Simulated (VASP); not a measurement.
Here is a VASP 6.6.1 calculation.

Contents of INCAR:

```
SYSTEM = CuPt
PREC = Accurate ; ENCUT = 520
EDIFF = 1E-6 ; ISMEAR = 1
SIGMA = 0.1 ; LREAL = .False.
LASPH = .True. ; NELM = 80
ALGO = Normal ; ISIF = 2
LWAVE = .False. ; LCHARG = .False.
METAGGA = TPSS ; LMIXTAU = .True.
```

KPOINTS

```
regular mesh
0
Monkhorst
  11 11 11
  0 0 0
```

File POSCAR:

```
CuPt
1.0
    1.3622969706      0.7865225227      4.2444549900
   -1.3622969706      0.7865225227      4.2444549900
    0.0000000000     -1.5730450454      4.2444549900
Pt Cu
1 1
Direct
    0.5000000000      0.5000000000      0.5000000000
    0.0000000000      0.0000000000      0.0000000000
```

Potentials or basis: VASP PAW PBE potentials, release 64 (Pt, Cu).

Command:

```bash
$ cat potpaw_PBE.64/Pt/POTCAR potpaw_PBE.64/Cu/POTCAR > POTCAR
$ mpirun -np 1 vasp_std > vasp.out
```

(1) Predict the pressure.

Answers

(1) 0.0 GPa.

Caveat: the PAW data sets were made with another functional, which shifts forces and pressure a little.

The TPSS single point behind this (2 atoms in its input) took 7.5 min on one MPI rank of AMD EPYC 9R45 (Zen 5). The host was shared with other jobs, which can slow a run.
